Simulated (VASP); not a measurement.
# CaHg (P1) in VASP: a series of runs

Runs on CaHg. Level: r2SCAN. Tasks: single point.

Program: VASP 6.6.1. These are calculated values, not measurements. Logs are shortened: lines on timing, memory, paths and dates and some standing lists are left out, and cuts for length are marked.

### 1 The crystal as given

The typed cell holds 2 atoms: a = 3.748 Å, b = 3.748 Å, c = 3.748 Å, α = 90.00°, β = 90.00°, γ = 90.00°.

The cell comes from a database or a generator and needn't be the stable form of this composition.

### 2 Single point, r2SCAN

Contents of POSCAR:

```
CaHg
1.0
    3.7483817913      0.0000000000      0.0000000000
    0.0000000000      3.7483817913      0.0000000000
    0.0000000000      0.0000000000      3.7483817913
Ca Hg
1 1
Direct
    0.0055100000      0.9978800000      0.9943400000
    0.4937500000      0.5045800000      0.4992700000
```

Contents of INCAR.step1:

```
ALGO = Normal ; EDIFF = 1E-4
ENCUT = 520 ; GGA = PE
ISMEAR = -1 ; LASPH = T
LCHARG = F ; LREAL = F
LWAVE = T ; NBANDS = 18
NELM = 60 ; PREC = Accurate
SIGMA = 0.3
```

Contents of INCAR.step2:

```
ALGO = Normal ; EDIFF = 1E-7
ENCUT = 520 ; ISIF = 2
ISMEAR = -1 ; ISTART = 1
LASPH = T ; LCHARG = F
LMIXTAU = T ; LREAL = F
LWAVE = F ; METAGGA = R2SCAN
NBANDS = 18 ; NELM = 60
PREC = Accurate ; SIGMA = 0.3
```

Contents of KPOINTS:

```
k-points
0
Gamma
  5 5 5
```

Potentials or basis: VASP PAW PBE potentials, release 64 (Ca_sv, Hg).

Started as:

```bash
$ cat potpaw_PBE.64/Ca_sv/POTCAR potpaw_PBE.64/Hg/POTCAR > POTCAR
$ cp INCAR.step1 INCAR
$ mpirun -np 1 vasp_std > vasp.out
$ cp INCAR.step2 INCAR
$ mpirun -np 1 vasp_std > vasp.out
```

OUTCAR:

```text
EDIFF = 1E-7
   ENCUT = 520
   ISIF = 2
   ISMEAR = -1
   ISTART = 1
   LASPH = T
   LREAL = F
   METAGGA = R2SCAN
   NELM = 60
   PREC = Accurate

 ion  position               nearest neighbor table
   1  0.006  0.998  0.994-   2 3.20   2 3.22   2 3.22   2 3.25   2 3.25   2 3.27   2 3.28   2 3.30

   2  0.494  0.505  0.499-   1 3.20   1 3.22   1 3.22   1 3.25   1 3.25   1 3.27   1 3.28   1 3.30

  LATTYP: Found a simple cubic cell.
 ALAT       =     3.7483817913

  Lattice vectors:

 A1 = (   3.7483817913,   0.0000000000,   0.0000000000)
 A2 = (   0.0000000000,   3.7483817913,   0.0000000000)
 A3 = (   0.0000000000,   0.0000000000,   3.7483817913)

Analysis of symmetry for initial positions (statically):
=====================================================================
 Subroutine PRICEL returns:
 Original cell was already a primitive cell.

 Routine SETGRP: Setting up the symmetry group for a
 simple cubic supercell.

 Subroutine GETGRP returns: Found  1 space group operations
 (whereof  1 operations were pure point group operations)
 out of a pool of 48 trial point group operations.

The static configuration has the point symmetry C_1 .

Analysis of symmetry for dynamics (positions and initial velocities):
=====================================================================
 Subroutine PRICEL returns:
 Original cell was already a primitive cell.

 Routine SETGRP: Setting up the symmetry group for a
 simple cubic supercell.

 Subroutine GETGRP returns: Found  1 space group operations
 (whereof  1 operations were pure point group operations)
 out of a pool of 48 trial point group operations.

The dynamic configuration has the point symmetry C_1 .

 Subroutine INISYM returns: Found  1 space group operations
 (whereof  1 operations are pure point group operations),
 and found     1 'primitive' translations

----------------------------------------------------------------------------------------

                                     Primitive cell

  volume of cell :      52.6661

  direct lattice vectors                    reciprocal lattice vectors
     3.748381791  0.000000000  0.000000000     0.266781789  0.000000000  0.000000000
     0.000000000  3.748381791  0.000000000     0.000000000  0.266781789  0.000000000
     0.000000000  0.000000000  3.748381791     0.000000000  0.000000000  0.266781789
[... 74 lines left out ...]
 SYSTEM =  unknown system
   PREC   = accura    normal or accurate (medium, high low for compatibility)
   ISTART =      1    job   : 0-new  1-cont  2-samecut
   ICHARG =      0    charge: 1-file 2-atom 10-const
   ISPIN  =      1    spin polarized calculation?
   LNONCOLLINEAR =      F non collinear calculations
   LSORBIT =      F    spin-orbit coupling
   LASPH  =      T    aspherical Exc in radial PAW
   ENCUT  =  520.0 eV  38.22 Ry    6.18 a.u.   6.97  6.97  6.97*2*pi/ulx,y,z
   NELM   =     60;   NELMIN=  2; NELMDL=  0     # of ELM steps
   EDIFF  = 0.1E-06   stopping-criterion for ELM
   LREAL  =      F    real-space projection
   EDIFFG = 0.1E-05   stopping-criterion for IOM
   NSW    =      0    number of steps for IOM
   IBRION =     -1    ionic relax: 0-MD 1-quasi-New 2-CG
   NFREE  =      0    steps in history (QN), initial steepest desc. (CG)
   ISIF   =      2    stress and relaxation
   ISYM   =      2    0-nonsym 1-usesym 2-fastsym
   POTIM  = 0.5000    time-step for ionic-motion
   TEBEG  =    0.0;   TEEND  =   0.0 temperature during run
   PSTRESS=    0.0 pullay stress
   NELECT =      22.0000    total number of electrons
   NUPDOWN=      -1.0000    fix difference up-down
   EMIN   =  10.00;   EMAX   =-10.00  energy-range for DOS
   EFERMI =   0.00;   METHOD = LEGACY
   ISMEAR =    -1;   SIGMA  =   0.30  broadening in eV -4-tet -1-fermi 0-gaus
   EFERMI_NEDOS =   21; number of points for ismear=-14 and -15
   IALGO  =     38    algorithm
   IMIX   =      4    mixing-type and parameters
     AMIX     =   0.40;   BMIX     =  1.00
     AMIX_MAG =   1.60;   BMIX_MAG =  1.00
  volume/ion in A,a.u.               =      26.33       177.70
  Fermi-wavevector in a.u.,A,eV,Ry     =   1.223785  2.312619 20.376772  1.497651
  Thomas-Fermi vector in A             =   2.358884
   LORBIT       =      0    0 simple, 1 ext, 2 COOP (PROOUT), +10 PAW based schemes
   METAGGA = R2SCAN    functional components
   LHFCALC =     F    Hartree Fock is set to
   AEXX    =    0.0000 exact exchange contribution
   IVDW    =     0    specifies the selected vdW correction
   LEPSILON=     F    determine dielectric tensor
   LRPA    =     F    only Hartree local field effects (RPA)
 non-spin polarized calculation
  energy-cutoff  :      520.00
  volume of cell :       52.67
 maximum number of plane-waves:      1432
   NGX = 13   NGY = 13   NGZ = 13

 number of electron      22.0000001 magnetization

 Free energy of the ion-electron system (eV)
  ---------------------------------------------------
  ext. energy  EPLUGINS =         0.00000000
  ---------------------------------------------------
  free energy    TOTEN  =       -57.79754151 eV

  energy without entropy =      -57.51133987  energy(sigma->0) =      -57.65444069

 E-fermi :   3.2941     XC(G=0): -10.4566

 val. band max:        2.9972318839   @ k =   0.4000   0.4000   0.0000
 cond. band min:       4.0477758693   @ k =   0.2000   0.0000   0.0000
 fundamental gap:      1.0505439854
 Fermi energy:         3.2941224371

 k-point     1 :       0.0000    0.0000    0.0000
  band No.  band energies     occupation
      1     -39.8443      2.00000
      2     -19.9356      2.00000
      3     -19.9353      2.00000
      4     -19.9352      2.00000
      5      -4.6125      2.00000
      6      -4.6117      2.00000
[... 481 lines left out ...]
      5      -4.4802      2.00000
      6      -4.3513      2.00000
[... 10 lines left out ...]
     17       9.8611      0.00000
     18      12.2976      0.00000

 [... further k-points ...]
[... 5 lines left out ...]
  --------------------------------------------------------------------------------------
  -------------------------------------------------------------------------------------
  Total        0.1805099      0.1828886      0.1848729     -0.0089025      0.0037215     -0.0065064
  in kB        5.4913637      5.5637248      5.6240908     -0.2708257      0.1132120     -0.1979338
  external PRESSURE =       5.5597265 kB  Pullay stress =       0.0000000 kB

 VOLUME and BASIS-vectors are now :
 -----------------------------------------------------------------------------
  energy-cutoff  :      520.00
  volume of cell :       52.67
      direct lattice vectors                 reciprocal lattice vectors
     3.748381791  0.000000000  0.000000000     0.266781789  0.000000000  0.000000000
     0.000000000  3.748381791  0.000000000     0.000000000  0.266781789  0.000000000
     0.000000000  0.000000000  3.748381791     0.000000000  0.000000000  0.266781789

 POSITION                                       TOTAL-FORCE (eV/Angst)
 -----------------------------------------------------------------------------------
      0.02065      3.74044      3.72717        -0.094810      0.054215      0.039878
      1.85076      1.89136      1.87145         0.094810     -0.054215     -0.039878
 -----------------------------------------------------------------------------------
    total drift:                                0.000127     -0.000196      0.000241

  FREE ENERGIE OF THE ION-ELECTRON SYSTEM (eV)
  ---------------------------------------------------
  free  energy   TOTEN  =       -57.7975415061 eV

  energy  without entropy=      -57.5113398693  energy(sigma->0) =      -57.65444069
```

OUTCAR.step1:

```text
EDIFF = 1E-4
   ENCUT = 520
   GGA = PE
   ISMEAR = -1
   LASPH = T
   LREAL = F
[... 724 lines left out ...]
 -----------------------------------------------------------------------------------
      0.02065      3.74044      3.72717        -0.094932      0.054252      0.039860
      1.85076      1.89136      1.87145         0.094932     -0.054252     -0.039860
 -----------------------------------------------------------------------------------
    total drift:                                0.000080     -0.000100      0.000026

  FREE ENERGIE OF THE ION-ELECTRON SYSTEM (eV)
  ---------------------------------------------------
  free  energy   TOTEN  =        -3.4195404041 eV

  energy  without entropy=       -3.1034886403  energy(sigma->0) =       -3.26151452
```

It took 82 s on 1 thread of Intel Xeon 6975P-C (Granite Rapids), shared host; peak memory 0.21 GiB.

What came out:

* Free energy: -57.7975 eV
* Pressure: 0.6 GPa
* Largest force: 0.116 eV/Å
* Band gap on the k mesh: none (metal or under the smearing width)

Forces on the atoms (eV/Å):
```
Ca  -0.095  0.054  0.040
Hg   0.095 -0.054 -0.040
```

Caveat: the PAW data sets were made with another functional, which shifts forces and pressure a little.

### 3 Single point, r2SCAN

This run uses another cell than the first one, of 26.47 Å³/atom, 1.005 times its volume.

Contents of POSCAR:

```
CaHg
1.0
    3.7546500000      0.0000000000      0.0000000000
    0.0000000000      3.7546500000      0.0000000000
    0.0000000000      0.0000000000      3.7546500000
Ca Hg
1 1
Direct
    0.0055100000      0.9978800000      0.9943400000
    0.4937500000      0.5045800000      0.4992700000
```

Contents of INCAR.step1:

```
SYSTEM = CaHg
PREC = Accurate
ENCUT = 520
ISMEAR = -1
SIGMA = 0.3
LREAL = .FALSE.
LASPH = .TRUE.
NELM = 80
NBANDS = 18
GGA = PE
ALGO = Normal
EDIFF = 1E-4
LWAVE = .TRUE.
LCHARG = .FALSE.
```

Contents of INCAR.step2:

```
SYSTEM = CaHg
PREC = Accurate
ENCUT = 520
EDIFF = 1E-6
ISMEAR = -1
SIGMA = 0.3
LREAL = .FALSE.
LASPH = .TRUE.
NELM = 80
ALGO = Normal
ISIF = 2
LWAVE = .FALSE.
LCHARG = .FALSE.
METAGGA = R2SCAN
LMIXTAU = .TRUE.
NBANDS = 18
ISTART = 1
```

Contents of KPOINTS:

```
regular mesh
0
G
  5 5 5
  0 0 0
```

Potentials or basis: VASP PAW PBE potentials, release 64 (Ca_sv, Hg).

Started as:

```bash
$ cat potpaw_PBE.64/Ca_sv/POTCAR potpaw_PBE.64/Hg/POTCAR > POTCAR
$ cp INCAR.step1 INCAR
$ mpirun -np 1 vasp_std > vasp.out
$ cp INCAR.step2 INCAR
$ mpirun -np 1 vasp_std > vasp.out
```

Wall time 74 s (1 thread of Intel Xeon 6975P-C (Granite Rapids), shared host); peak memory 0.2 GiB.

It converged, with:

- Free energy: -57.7984 eV
- Pressure: 0.3 GPa
- Largest force: 0.114 eV/Å
- Band gap on the k mesh: none (metal or under the smearing width)

Forces on the atoms (eV/Å):
```
Ca  -0.093  0.053  0.039
Hg   0.093 -0.053 -0.039
```

Levels at points of the mesh, in eV from the Fermi level:
```csv
k point,band 8,band 9,band 10,band 11,band 12,band 13,band 14,band 15
"(0.00, 0.00, 0.00)",-7.37,-7.37,-7.37,2.08,2.09,4.66,4.67,4.69
```

Caveat: the PAW data sets were made with another functional, which shifts forces and pressure a little. Spin-orbit coupling is left out, which matters for the levels of Hg.
